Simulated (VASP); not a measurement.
# YCl (R-3m) in VASP: single point with PBEsol

Aim: the single point of YCl with PBEsol.

Program: VASP 6.6.1. These are calculated values, not measurements. Logs are shortened: lines on timing, memory, paths and dates and some standing lists are left out, and cuts for length are marked.

## Step 1: The cell of the first run

The structure is trigonal, space group R-3m (No. 166). The conventional cell has a = 3.752 Å, b = 3.752 Å, c = 27.525 Å, α = 90.00°, β = 90.00°, γ = 120.00°. Within 3.6 Å of Y (site symmetry 3m) lie 3 Cl at 2.75 Å and 3 Y at 3.51 Å. Within 3.8 Å of Cl (site symmetry 3m) lie 3 Y at 2.75 Å and 9 Cl at 3.72 to 3.75 Å.

## Step 2: Single point, PBEsol

Contents of INCAR:

```
SYSTEM = YCl
ALGO = Normal
EDIFF = 1E-7
ENCUT = 520
GGA = PS
ISIF = 2
ISMEAR = -1
LASPH = .TRUE.
LCHARG = .TRUE.
LELF = .TRUE.
LREAL = .FALSE.
LVHAR = .TRUE.
LWAVE = .FALSE.
NBANDS = 26
NELM = 60
PREC = Accurate
SIGMA = 0.02
```

Contents of KPOINTS:

```
k-points
0
G
  8 8 8
  0 0 0
```

Contents of POSCAR:

```
YCl
1.0
    1.8761506230      1.0831960672      9.1750000000
   -1.8761506230      1.0831960672      9.1750000000
    0.0000000000     -2.1663921344      9.1750000000
Y Cl
2 2
Direct
    0.2168300000      0.2168300000      0.2168300000
    0.7831700000      0.7831700000      0.7831700000
    0.3883000000      0.3883000000      0.3883000000
    0.6117000000      0.6117000000      0.6117000000
```

Potentials or basis: VASP PAW PBE potentials, release 64 (Y_sv, Cl).

Started as:

```console
$ cat potpaw_PBE.64/Y_sv/POTCAR potpaw_PBE.64/Cl/POTCAR > POTCAR
$ mpirun -np 1 vasp_std > vasp.out
```

OUTCAR:

```text
SYSTEM = YCl
   EDIFF = 1E-7
   ENCUT = 520
   GGA = PS
   ISIF = 2
   ISMEAR = -1
   LASPH = .TRUE.
   LREAL = .FALSE.
   NELM = 60
   PREC = Accurate

 ion  position               nearest neighbor table
   1  0.217  0.217  0.217-   4 2.75   4 2.75   4 2.75   2 3.51   2 3.51   2 3.51
   2  0.783  0.783  0.783-   3 2.75   3 2.75   3 2.75   1 3.51   1 3.51   1 3.51
   3  0.388  0.388  0.388-   2 2.75   2 2.75   2 2.75
   4  0.612  0.612  0.612-   1 2.75   1 2.75   1 2.75

  LATTYP: Found a trigonal (rhomboedric) cell.
 ALAT       =     9.4272944093
 COS(alpha) =     0.9207879488

  Lattice vectors:

 A1 = (   1.8761506230,   1.0831960672,   9.1750000000)
 A2 = (  -1.8761506230,   1.0831960672,   9.1750000000)
 A3 = (   0.0000000000,  -2.1663921344,   9.1750000000)

Analysis of symmetry for initial positions (statically):
=====================================================================
 Subroutine PRICEL returns:
 Original cell was already a primitive cell.

 Routine SETGRP: Setting up the symmetry group for a
 trigonal (rhombohedral) supercell.

 Subroutine GETGRP returns: Found 12 space group operations
 (whereof 12 operations were pure point group operations)
 out of a pool of 12 trial point group operations.

The static configuration has the point symmetry D_3d.

Analysis of symmetry for dynamics (positions and initial velocities):
=====================================================================
 Subroutine PRICEL returns:
 Original cell was already a primitive cell.

 Routine SETGRP: Setting up the symmetry group for a
 trigonal (rhombohedral) supercell.

 Subroutine GETGRP returns: Found 12 space group operations
 (whereof 12 operations were pure point group operations)
 out of a pool of 12 trial point group operations.

The dynamic configuration has the point symmetry D_3d.

 Subroutine INISYM returns: Found 12 space group operations
 (whereof 12 operations are pure point group operations),
 and found     1 'primitive' translations

----------------------------------------------------------------------------------------

                                     Primitive cell

  volume of cell :     111.8748

  direct lattice vectors                    reciprocal lattice vectors
     1.876150623  1.083196067  9.175000000     0.266503123  0.153865650  0.036330609
    -1.876150623  1.083196067  9.175000000    -0.266503123  0.153865650  0.036330609
     0.000000000 -2.166392134  9.175000000     0.000000000 -0.307731299  0.036330609

  length of vectors
[... 85 lines left out ...]
   NELM   =     60;   NELMIN=  2; NELMDL= -5     # of ELM steps
   EDIFF  = 0.1E-06   stopping-criterion for ELM
   LREAL  =      F    real-space projection
   EDIFFG = 0.1E-05   stopping-criterion for IOM
   NSW    =      0    number of steps for IOM
   IBRION =     -1    ionic relax: 0-MD 1-quasi-New 2-CG
   NFREE  =      0    steps in history (QN), initial steepest desc. (CG)
   ISIF   =      2    stress and relaxation
   ISYM   =      2    0-nonsym 1-usesym 2-fastsym
   POTIM  = 0.5000    time-step for ionic-motion
   TEBEG  =    0.0;   TEEND  =   0.0 temperature during run
   PSTRESS=    0.0 pullay stress
   NELECT =      36.0000    total number of electrons
   NUPDOWN=      -1.0000    fix difference up-down
   EMIN   =  10.00;   EMAX   =-10.00  energy-range for DOS
   EFERMI =   0.00;   METHOD = LEGACY
   ISMEAR =    -1;   SIGMA  =   0.02  broadening in eV -4-tet -1-fermi 0-gaus
   EFERMI_NEDOS =   21; number of points for ismear=-14 and -15
   IALGO  =     38    algorithm
   IMIX   =      4    mixing-type and parameters
     AMIX     =   0.40;   BMIX     =  1.00
     AMIX_MAG =   1.60;   BMIX_MAG =  1.00
  volume/ion in A,a.u.               =      27.97       188.74
  Fermi-wavevector in a.u.,A,eV,Ry     =   1.121842  2.119974 17.123328  1.258529
  Thomas-Fermi vector in A             =   2.258498
   LORBIT       =      0    0 simple, 1 ext, 2 COOP (PROOUT), +10 PAW based schemes
   GGA     = PS    functional components
   LHFCALC =     F    Hartree Fock is set to
   AEXX    =    0.0000 exact exchange contribution
   IVDW    =     0    specifies the selected vdW correction
   LEPSILON=     F    determine dielectric tensor
   LRPA    =     F    only Hartree local field effects (RPA)
 non-spin polarized calculation
  energy-cutoff  :      520.00
  volume of cell :      111.87
 maximum number of plane-waves:      3037
   NGX = 35   NGY = 35   NGZ = 35

 number of electron      35.9999998 magnetization

 Free energy of the ion-electron system (eV)
  ---------------------------------------------------
  ext. energy  EPLUGINS =         0.00000000
  ---------------------------------------------------
  free energy    TOTEN  =       -23.51223257 eV

  energy without entropy =      -23.49248005  energy(sigma->0) =      -23.50235631

 E-fermi :   3.1848     XC(G=0):  -9.1432

 val. band max:        3.1836770832   @ k =  -0.3750   0.3750   0.3750
 cond. band min:       3.1889084034   @ k =   0.5000   0.2500   0.0000
 fundamental gap:      0.0052313202
 Fermi energy:         3.1847917283

 k-point     1 :       0.0000    0.0000    0.0000
  band No.  band energies     occupation
      1     -39.5471      2.00000
      2     -39.5067      2.00000
      3     -19.7654      2.00000
      4     -19.4713      2.00000
      5     -19.4390      2.00000
      6     -19.4390      2.00000
[... 685 lines left out ...]
     25       6.7731      0.00000
     26       6.8970      0.00000

 [... further k-points ...]

------------------------ aborting loop because EDIFF is reached ----------------------------------------

  FORCE on cell =-STRESS in cart. coord.  units (eV):
  Direction    XX          YY          ZZ          XY          YZ          ZX
  --------------------------------------------------------------------------------------
  -------------------------------------------------------------------------------------
  Total       -1.0856401     -1.0856401      0.6417192      0.0000000     -0.0000000      0.0000000
  in kB      -15.5476361    -15.5476361      9.1901692      0.0000000     -0.0000000      0.0000000
  external PRESSURE =      -7.3017010 kB  Pullay stress =       0.0000000 kB

 VOLUME and BASIS-vectors are now :
 -----------------------------------------------------------------------------
  energy-cutoff  :      520.00
  volume of cell :      111.87
      direct lattice vectors                 reciprocal lattice vectors
     1.876150623  1.083196067  9.175000000     0.266503123  0.153865650  0.036330609
    -1.876150623  1.083196067  9.175000000    -0.266503123  0.153865650  0.036330609
     0.000000000 -2.166392134  9.175000000     0.000000000 -0.307731299  0.036330609

 POSITION                                       TOTAL-FORCE (eV/Angst)
 -----------------------------------------------------------------------------------
      0.00000      0.00000      5.96825         0.000000      0.000000      0.108753
      0.00000      0.00000     21.55675         0.000000     -0.000000     -0.108753
      0.00000      0.00000     10.68796         0.000000     -0.000000     -0.006172
      0.00000      0.00000     16.83704         0.000000     -0.000000      0.006172
 -----------------------------------------------------------------------------------
    total drift:                               -0.000000      0.000000     -0.000000

  FREE ENERGIE OF THE ION-ELECTRON SYSTEM (eV)
  ---------------------------------------------------
  free  energy   TOTEN  =       -23.5122325686 eV

  energy  without entropy=      -23.4924800487  energy(sigma->0) =      -23.50235631
```

OSZICAR:

```text
N       E                     dE             d eps       ncg     rms          rms(c)
DAV:   1     0.214254070270E+03    0.21425E+03   -0.17421E+04  3396   0.128E+03
DAV:   2    -0.375750828108E+01   -0.21801E+03   -0.21066E+03  4054   0.298E+02
DAV:   3    -0.233167503726E+02   -0.19559E+02   -0.19360E+02  5466   0.681E+01
DAV:   4    -0.244911244239E+02   -0.11744E+01   -0.11682E+01  5302   0.151E+01
DAV:   5    -0.245181165877E+02   -0.26992E-01   -0.26976E-01  5056   0.207E+00    0.413E+01
DAV:   6    -0.236777910227E+02    0.84033E+00   -0.13784E+00  4008   0.604E+00    0.268E+01
DAV:   7    -0.235600311834E+02    0.11776E+00   -0.20357E+00  3796   0.660E+00    0.340E+00
DAV:   8    -0.235109481416E+02    0.49083E-01   -0.40398E-01  3706   0.329E+00    0.110E+00
DAV:   9    -0.235120258372E+02   -0.10777E-02   -0.18914E-02  4836   0.761E-01    0.531E-01
DAV:  10    -0.235120909905E+02   -0.65153E-04   -0.13806E-03  4908   0.230E-01    0.155E-01
DAV:  11    -0.235121988554E+02   -0.10786E-03   -0.45230E-04  4622   0.135E-01    0.712E-02
DAV:  12    -0.235122178118E+02   -0.18956E-04   -0.77248E-05  4990   0.453E-02    0.207E-02
DAV:  13    -0.235122312698E+02   -0.13458E-04   -0.18832E-05  4482   0.208E-02    0.136E-02
DAV:  14    -0.235122321199E+02   -0.85010E-06   -0.20491E-06  4436   0.737E-03    0.444E-03
DAV:  15    -0.235122325160E+02   -0.39611E-06   -0.98578E-07  3560   0.497E-03    0.166E-03
DAV:  16    -0.235122325686E+02   -0.52581E-07   -0.47893E-08  3262   0.130E-03
   1 F= -.23512233E+02 E0= -.23502356E+02  d E =-.197525E-01
```

Wall time 10 min (1 thread of Intel Xeon Platinum 8559C (Emerald Rapids), shared host); peak memory 0.81 GiB.

Results:

* Free energy: -23.5122 eV
* Pressure: -0.7 GPa
* Largest force: 0.109 eV/Å
* Band gap on the k mesh: zero (bands 18 and 19 overlap by 0.14 eV)

Forces on the atoms (eV/Å):
```
Y    0.000  0.000  0.109
Y    0.000  0.000 -0.109
Cl   0.000  0.000 -0.006
Cl   0.000  0.000  0.006
```

Caveat: the PAW data sets were made with another functional, which shifts forces and pressure a little.
